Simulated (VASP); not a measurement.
# Sb (R-3m) in VASP: a series of runs

Sb is run at these levels: PBE+D3(BJ); tasks: relaxation of cell and atoms, relaxation of shape and atoms at fixed volume.

Everything below comes from runs of VASP 6.6.1. Logs are shortened: lines on timing, memory, paths and dates and some standing lists are left out, and cuts for length are marked.

## 1. The cell of the first run

It takes space group R-3m (No. 166, trigonal). Conventional cell: a = 4.197 Å, b = 4.197 Å, c = 10.543 Å, α = 90.00°, β = 90.00°, γ = 120.00°. Within 3.8 Å of Sb (site symmetry 3m) lie 6 Sb at 2.87 to 3.12 Å.

## 2. Relaxation of cell and atoms, PBE+D3(BJ), target pressure 6.5 GPa, at which the enthalpy is minimised

Contents of INCAR:

```
SYSTEM = Sb
PREC     = Accurate       ! precision mode
ENCUT    = 600            ! plane-wave cutoff, eV
EDIFF    = 1E-6           ! SCF threshold, eV
ISMEAR   = -1             ! smearing method
SIGMA    = 0.1            ! smearing width, eV
LREAL    = .FALSE.        ! projectors in reciprocal space
LASPH    = .TRUE.         ! aspherical terms in the spheres
NELM     = 60             ! most SCF steps
ALGO     = Normal         ! electronic algorithm
ISIF     = 3              ! what is computed and relaxed
LWAVE    = .FALSE.        ! write WAVECAR
LCHARG   = .FALSE.        ! write CHGCAR
GGA      = PE             ! functional
IVDW     = 12             ! dispersion correction
IBRION   = 2              ! ionic algorithm
NSW      = 80             ! ionic steps
EDIFFG   = -0.002         ! ionic threshold
PSTRESS  = 65.0
```

Contents of KPOINTS:

```
Automatic mesh
0
G
  12 12 12
  0 0 0
```

Contents of POSCAR:

```
Sb
1.0
    2.0986879214      1.2116780364      3.5144980268
   -2.0986879214      1.2116780364      3.5144980268
    0.0000000000     -2.4233560727      3.5144980268
Sb
2
Direct
    0.2400150405      0.2400150405      0.2400150405
    0.7599849595      0.7599849595      0.7599849595
```

Potentials or basis: VASP PAW PBE potentials, release 64 (Sb).

The run is started by

```
$ cat potpaw_PBE.64/Sb/POTCAR > POTCAR
$ mpirun -np 1 vasp_std > vasp.out
```

OUTCAR:

```text
SYSTEM = Sb
   PREC = Accurate
   ENCUT = 600
   EDIFF = 1E-6
   ISMEAR = -1
   LREAL = .FALSE.
   LASPH = .TRUE.
   NELM = 60
   ISIF = 3
   GGA = PE
   IVDW = 12
   IBRION = 2
   NSW = 80
   EDIFFG = -0.002
   PSTRESS = 65.0
 IVDW          = 12

 ion  position               nearest neighbor table
   1  0.240  0.240  0.240-   2 2.87   2 2.87   2 2.87   2 3.12   2 3.12   2 3.12
   2  0.760  0.760  0.760-   1 2.87   1 2.87   1 2.87   1 3.12   1 3.12   1 3.12

  LATTYP: Found a trigonal (rhomboedric) cell.
 ALAT       =     4.2689988329
 COS(alpha) =     0.5166367260

  Lattice vectors:

 A1 = (   2.0986879214,   1.2116780364,   3.5144980268)
 A2 = (  -2.0986879214,   1.2116780364,   3.5144980268)
 A3 = (   0.0000000000,  -2.4233560727,   3.5144980268)

Analysis of symmetry for initial positions (statically):
=====================================================================
 Subroutine PRICEL returns:
 Original cell was already a primitive cell.

 Routine SETGRP: Setting up the symmetry group for a
 trigonal (rhombohedral) supercell.

 Subroutine GETGRP returns: Found 12 space group operations
 (whereof 12 operations were pure point group operations)
 out of a pool of 12 trial point group operations.

The static configuration has the point symmetry D_3d.

Analysis of symmetry for dynamics (positions and initial velocities):
=====================================================================
 Subroutine PRICEL returns:
 Original cell was already a primitive cell.

 Routine SETGRP: Setting up the symmetry group for a
 trigonal (rhombohedral) supercell.

 Subroutine GETGRP returns: Found 12 space group operations
 (whereof 12 operations were pure point group operations)
 out of a pool of 12 trial point group operations.

The dynamic configuration has the point symmetry D_3d.

 Subroutine INISYM returns: Found 12 space group operations
 (whereof 12 operations are pure point group operations),
 and found     1 'primitive' translations

----------------------------------------------------------------------------------------

                                     Primitive cell

  volume of cell :      53.6228

  direct lattice vectors                    reciprocal lattice vectors
     2.098687921  1.211678036  3.514498027     0.238244093  0.137550291  0.094845219
    -2.098687921  1.211678036  3.514498027    -0.238244093  0.137550291  0.094845219
     0.000000000 -2.423356073  3.514498027     0.000000000 -0.275100582  0.094845219

  length of vectors
     4.268998833  4.268998833  4.268998833     0.290991316  0.290991316  0.290991316

  position of ions in fractional coordinates (direct lattice)
     0.240015040  0.240015040  0.240015040
     0.759984960  0.759984960  0.759984960

  ion indices of the primitive-cell ions
   primitive index   ion index
                 1           1
                 2           2

----------------------------------------------------------------------------------------

 KPOINTS: Automatic mesh

Automatic generation of k-mesh.
 Grid dimensions read from file:
 generate k-points for:   12   12   12

 Generating k-lattice:

  Cartesian coordinates                     Fractional coordinates (reciprocal lattice)
     0.019853674  0.011462524  0.007903768     0.083333333  0.000000000  0.000000000
    -0.019853674  0.011462524  0.007903768     0.000000000  0.083333333  0.000000000
     0.000000000 -0.022925049  0.007903768     0.000000000  0.000000000  0.083333333

  Length of vectors
     0.024249276  0.024249276  0.024249276

  Shift w.r.t. Gamma in fractional coordinates (k-lattice)
     0.000000000  0.000000000  0.000000000

 Subroutine IBZKPT returns following result:
 ===========================================

 Found    189 irreducible k-points:

 Following reciprocal coordinates:
            Coordinates               Weight
  0.000000  0.000000  0.000000      1.000000
  0.083333  0.000000  0.000000      6.000000
  0.166667  0.000000  0.000000      6.000000
  0.250000  0.000000  0.000000      6.000000
  0.333333  0.000000  0.000000      6.000000
  0.416667  0.000000  0.000000      6.000000
[... 16 lines left out ...]
  0.500000  0.166667  0.000000     12.000000
 -0.416667  0.166667 -0.000000     12.000000
 [... further k-points ...]
   k-points           NKPTS =    189   k-points in BZ     NKDIM =    189   number of bands    NBANDS=      9
   number of dos      NEDOS =    301   number of ions     NIONS =      2
   total plane-waves  NPLWV =  46656
   dimension x,y,z NGX =    36 NGY =   36 NGZ =   36
   dimension x,y,z NGXF=    72 NGYF=   72 NGZF=   72
   ions per type =               2
   NGX,Y,Z   is equivalent  to a cutoff of  14.02, 14.02, 14.02 a.u.
   NGXF,Y,Z  is equivalent  to a cutoff of  28.04, 28.04, 28.04 a.u.
 SYSTEM =  Sb
   PREC   = accura    normal or accurate (medium, high low for compatibility)
   ISTART =      0    job   : 0-new  1-cont  2-samecut
   ICHARG =      2    charge: 1-file 2-atom 10-const
   ISPIN  =      1    spin polarized calculation?
   LNONCOLLINEAR =      F non collinear calculations
   LSORBIT =      F    spin-orbit coupling
   LASPH  =      T    aspherical Exc in radial PAW
   ENCUT  =  600.0 eV  44.10 Ry    6.64 a.u.   8.53  8.53  8.53*2*pi/ulx,y,z
   NELM   =     60;   NELMIN=  2; NELMDL= -5     # of ELM steps
   EDIFF  = 0.1E-05   stopping-criterion for ELM
   LREAL  =      F    real-space projection
   EDIFFG = -.2E-02   stopping-criterion for IOM
   NSW    =     80    number of steps for IOM
   IBRION =      2    ionic relax: 0-MD 1-quasi-New 2-CG
   NFREE  =      1    steps in history (QN), initial steepest desc. (CG)
   ISIF   =      3    stress and relaxation
   ISYM   =      2    0-nonsym 1-usesym 2-fastsym
   POTIM  = 0.5000    time-step for ionic-motion
   TEBEG  =    0.0;   TEEND  =   0.0 temperature during run
   PSTRESS=   65.0 pullay stress
   NELECT =      10.0000    total number of electrons
   NUPDOWN=      -1.0000    fix difference up-down
   EMIN   =  10.00;   EMAX   =-10.00  energy-range for DOS
   EFERMI =   0.00;   METHOD = LEGACY
   ISMEAR =    -1;   SIGMA  =   0.10  broadening in eV -4-tet -1-fermi 0-gaus
   EFERMI_NEDOS =   21; number of points for ismear=-14 and -15
   IALGO  =     38    algorithm
   IMIX   =      4    mixing-type and parameters
     AMIX     =   0.40;   BMIX     =  1.00
     AMIX_MAG =   1.60;   BMIX_MAG =  1.00
  volume/ion in A,a.u.               =      26.81       180.93
  Fermi-wavevector in a.u.,A,eV,Ry     =   0.935316  1.767491 11.902590  0.874816
  Thomas-Fermi vector in A             =   2.062211
   LORBIT       =      0    0 simple, 1 ext, 2 COOP (PROOUT), +10 PAW based schemes
   GGA     = PE    functional components
   LHFCALC =     F    Hartree Fock is set to
   AEXX    =    0.0000 exact exchange contribution
   IVDW    =    12    specifies the selected vdW correction
   LEPSILON=     F    determine dielectric tensor
   LRPA    =     F    only Hartree local field effects (RPA)
 conjugate gradient relaxation of ions
 non-spin polarized calculation
  energy-cutoff  :      600.00
  volume of cell :       53.62
 maximum number of plane-waves:      1823
 NGX is ok and might be reduce to    36
   NGX = 17   NGY = 17   NGZ = 17

--------------------------------------- Ionic step        1  -------------------------------------------

 number of electron      10.0000000 magnetization

 Free energy of the ion-electron system (eV)
  ---------------------------------------------------
  ext. energy  EPLUGINS =         0.00000000
  ---------------------------------------------------
  free energy    TOTEN  =        -8.04204085 eV

  energy without entropy =       -8.02328682  energy(sigma->0) =       -8.03266384

------------------------ aborting loop because EDIFF is reached ----------------------------------------

 Edisp (eV)   -1.06806

 E8    (eV) :    -0.4979

  FORCE on cell =-STRESS in cart. coord.  units (eV):
  Direction    XX          YY          ZZ          XY          YZ          ZX
  --------------------------------------------------------------------------------------
  -------------------------------------------------------------------------------------
  Total       2.25050     2.25050     2.13528    -0.00000     0.00000     0.00000
  in kB      67.24193    67.24193    63.79925    -0.00000     0.00000     0.00000
  external pressure =        1.09 kB  Pullay stress =       65.00 kB
[... 101 lines left out ...]
  FREE ENERGIE OF THE ION-ELECTRON SYSTEM (eV)
  ---------------------------------------------------
  free  energy   TOTEN  =        -9.1323350290 eV

  energy  without entropy=       -9.1074131389  energy(sigma->0) =       -9.11987408

  enthalpy is  TOTEN    =        -6.9399857371 eV   P V=        2.1923492920

[... ionic steps 4 to 28 ...]

--------------------------------------- Ionic step       29  -------------------------------------------

 number of electron      10.0000000 magnetization

------------------------ aborting loop because EDIFF is reached ----------------------------------------

 Edisp (eV)   -1.08563

 E8    (eV) :    -0.5059
[... 73 lines left out ...]
  enthalpy is  TOTEN    =        -6.9473450658 eV   P V=        2.1402419606

--------------------------------------- Ionic step       31  -------------------------------------------

 number of electron      10.0000000 magnetization

 Free energy of the ion-electron system (eV)
  ---------------------------------------------------
  ext. energy  EPLUGINS =         0.00000000
  ---------------------------------------------------
  free energy    TOTEN  =        -8.00184166 eV

  energy without entropy =       -7.97038009  energy(sigma->0) =       -7.98611088

 E-fermi :   8.8020     XC(G=0): -10.1585

 val. band max:        8.7958960953   @ k =   0.2500   0.1667   0.0833
 cond. band min:       8.8630606830   @ k =  -0.1667   0.5000   0.1667
 fundamental gap:      0.0671645877
 Fermi energy:         8.8019681624

 k-point     1 :       0.0000    0.0000    0.0000
  band No.  band energies     occupation
      1      -4.6251      2.00000
      2       5.0479      2.00000
      3       6.9058      2.00000
      4       6.9084      2.00000
      5       6.9084      2.00000
      6      12.3582      0.00000
      7      12.3582      0.00000
      8      12.3586      0.00000
      9      13.4259      0.00000
[... 265 lines left out ...]
 k-point    24 :      -0.4167    0.1667   -0.0000
  band No.  band energies     occupation
      1      -1.6576      2.00000
      2      -1.0762      2.00000
      3       4.9744      2.00000
      4       6.6234      2.00000
      5       7.3178      2.00000
      6       9.8101      0.00008
      7      10.7534      0.00000
      8      12.4941      0.00000
      9      15.7723      0.00000

 [... further k-points ...]

------------------------ aborting loop because EDIFF is reached ----------------------------------------

 Edisp (eV)   -1.08568

 E8    (eV) :    -0.5060

  FORCE on cell =-STRESS in cart. coord.  units (eV):
  Direction    XX          YY          ZZ          XY          YZ          ZX
  --------------------------------------------------------------------------------------
  -------------------------------------------------------------------------------------
  Total       2.14023     2.14023     2.13938    -0.00000     0.00000     0.00000
  in kB      65.00163    65.00163    64.97573    -0.00000     0.00000     0.00000
  external pressure =       -0.01 kB  Pullay stress =       65.00 kB
[... 17 lines left out ...]
  FREE ENERGIE OF THE ION-ELECTRON SYSTEM (eV)
  ---------------------------------------------------
  free  energy   TOTEN  =        -9.0875226155 eV

  energy  without entropy=       -9.0560610455  energy(sigma->0) =       -9.07179183

  enthalpy is  TOTEN    =        -6.9473476433 eV   P V=        2.1401749721

 reached required accuracy - stopping structural energy minimisation
```

Run time: 7.2 min. Hardware: 1 thread of Intel Xeon 6975P-C (Granite Rapids), shared host; peak memory 0.29 GiB.

What came out:

```
Free energy                                                : -9.0875 eV
Relaxed volume                                             : 26.38 Å³/atom
Relaxed cell                                               : a = 4.210 Å, b = 4.210 Å, c = 4.210 Å, α = 59.99°, β = 59.99°, γ = 59.99°
Space group after relaxing (to 0.1 Å)                      : Pm-3m (No. 221)
Energy change on relaxing (the run minimises the enthalpy) : +11.3 meV/atom
Ionic steps                                                : 31
Pressure after relaxing                                    : 6.5 GPa
Band gap on the k mesh                                     : zero (bands 5 and 6 overlap by 1.01 eV)
Dispersion energy per atom                                 : -0.543 eV
```

The path:
```tsv
step	energy change (eV)	largest force (eV/Å)	pressure (GPa)	volume (Å³)
1	0.0000	0.2184	6.61	53.62
2	-0.0095	0.1343	6.09	53.76
3	-0.0222	0.0216	5.19	54.04
4	-0.0172	0.0198	5.36	53.88
5	-0.0012	0.0209	5.90	53.41
6	0.0355	0.0309	7.17	52.47
7	0.0228	0.0289	6.73	52.78
8	0.0238	0.0292	6.76	52.75
9	0.0232	0.0257	6.71	52.76
10	0.0216	0.0175	6.57	52.79
11	0.0187	0.0062	6.35	52.85
12	0.0181	0.0043	6.32	52.87
13	0.0251	0.0008	6.61	52.69
14	0.0229	0.0022	6.51	52.75
15	0.0228	0.0023	6.51	52.75
16	0.0224	0.0026	6.50	52.76
17	0.0226	0.0024	6.50	52.75
18	0.0227	0.0024	6.50	52.75
19	0.0229	0.0025	6.52	52.75
20	0.0234	0.0026	6.54	52.73
21	0.0232	0.0025	6.53	52.74
22	0.0218	0.0023	6.47	52.77
23	0.0224	0.0024	6.48	52.76
24	0.0227	0.0024	6.50	52.75
25	0.0227	0.0024	6.51	52.75
26	0.0226	0.0024	6.50	52.75
27	0.0225	0.0024	6.50	52.76
28	0.0225	0.0024	6.50	52.76
29	0.0225	0.0024	6.50	52.76
30	0.0225	0.0022	6.50	52.75
31	0.0226	0.0018	6.50	52.75
```

Final structure:
```
Sb
1.0
     2.10471    1.21516    3.43772
    -2.10471    1.21516    3.43772
     0.00000   -2.43031    3.43772
Sb
2
Cartesian
  0.0000 0.0000 2.5750
  0.0000 0.0000 7.7382
```

Levels at points of the mesh, in eV from the Fermi level:
```csv
k point,band 3,band 4,band 5,band 6,band 7,band 8
"(0.00, 0.00, 0.00)",-1.90,-1.89,-1.89,3.56,3.56,3.56
"(0.50, 0.00, 0.00)",-0.79,-0.78,-0.75,-0.74,0.40,0.41
"(0.50, 0.50, 0.00)",-6.50,-4.14,-4.14,1.68,6.00,6.01
"(0.50, 0.50, 0.50)",-0.77,-0.77,-0.75,-0.75,0.39,0.42
```

Caveat: the cell is relaxed towards a set pressure, so the run minimises the enthalpy, not the energy; spin-orbit coupling is left out, which moves the levels of the heavy elements.

## 3. Relaxation of shape and atoms at fixed volume, PBE+D3(BJ) (26.21 Å³/atom)

This run uses another cell than the first one, of 26.21 Å³/atom.

Contents of INCAR:

```
PREC     = Accurate       # precision mode
ENCUT    = 600            # plane-wave cutoff, eV
EDIFF    = 1E-7           # SCF threshold, eV
ISMEAR   = 0              # smearing method
SIGMA    = 0.1            # smearing width, eV
LREAL    = False          # projectors in reciprocal space
LASPH    = True           # aspherical terms in the spheres
NELM     = 100            # most SCF steps
ALGO     = Normal         # electronic algorithm
ISIF     = 4              # what is computed and relaxed
LWAVE    = False          # write WAVECAR
LCHARG   = False          # write CHGCAR
GGA      = PE             # functional
IVDW     = 12             # dispersion correction
IBRION   = 2              # ionic algorithm
NSW      = 50             # ionic steps
EDIFFG   = -0.01          # ionic threshold
```

Contents of KPOINTS:

```
Automatic mesh
0
Gamma
  12 12 12
```

Contents of POSCAR:

```
Sb
1.0
    2.0912797273      1.2074009135      3.4595676986
   -2.0912797273      1.2074009135      3.4595676986
    0.0000000000     -2.4148018270      3.4595676986
Sb
2
Direct
    0.2412164702      0.2412164702      0.2412164702
    0.7587835298      0.7587835298      0.7587835298
```

Potentials or basis: VASP PAW PBE potentials, release 64 (Sb).

The run is started by

```
$ cat potpaw_PBE.64/Sb/POTCAR > POTCAR
$ mpirun -np 1 vasp_std > vasp.out
```

Wall time 6 min (1 thread of Intel Xeon Platinum 8375C at 2.90GHz (Ice Lake), shared host); peak memory 0.28 GiB.

It converged, with:

```
Free energy                : -9.0595 eV
Energy gained by relaxing  : 4.1 meV/atom
Ionic steps                : 9
Pressure after relaxing    : 7.2 GPa
Band gap on the k mesh     : zero (bands 5 and 6 overlap by 1.06 eV)
Dispersion energy per atom : -0.546 eV
```

Step by step:
```
step  energy change (eV)  largest force (eV/Å)  pressure (GPa)  volume (Å³)
   1              0.0000                0.1654            8.43        52.41
   2             -0.0023                0.1136            8.23        52.41
   3             -0.0049                0.0434            7.83        52.41
   4             -0.0072                0.0293            7.29        52.41
   5             -0.0063                0.0294            7.39        52.41
   6             -0.0081                0.0021            7.16        52.41
   7             -0.0081                0.0045            7.16        52.41
   8             -0.0081                0.0022            7.16        52.41
   9             -0.0082                0.0012            7.16        52.41
```

Final structure:
```yaml
crystal:
  lattice:
    - [2.10256, 1.21391, 3.42255]
    - [-2.10256, 1.21391, 3.42255]
    - [0.00000, -2.42783, 3.42255]
  atoms:
    - { symbol: Sb, position: [0.24990, 0.24990, 0.24990] }
    - { symbol: Sb, position: [0.75010, 0.75010, 0.75010] }
```

Levels at points of the mesh, in eV from the Fermi level:
```csv
k point,band 2,band 3,band 4,band 5,band 6,band 7,band 8,band 9
"(0.00, 0.00, 0.00)",-3.71,-1.92,-1.92,-1.88,3.56,3.58,3.58,4.60
"(0.50, 0.00, 0.00)",-10.44,-0.78,-0.77,-0.76,-0.75,0.42,0.42,9.17
"(0.50, 0.50, 0.00)",-7.38,-6.55,-4.19,-4.16,1.65,6.04,6.05,8.68
"(0.50, 0.50, 0.50)",-10.42,-0.79,-0.79,-0.78,-0.78,0.38,0.39,9.19
```

Caveat: spin-orbit coupling is left out, which moves the levels of the heavy elements.

The gap in the log of VASP goes by the Fermi energy; the results here count the filled bands.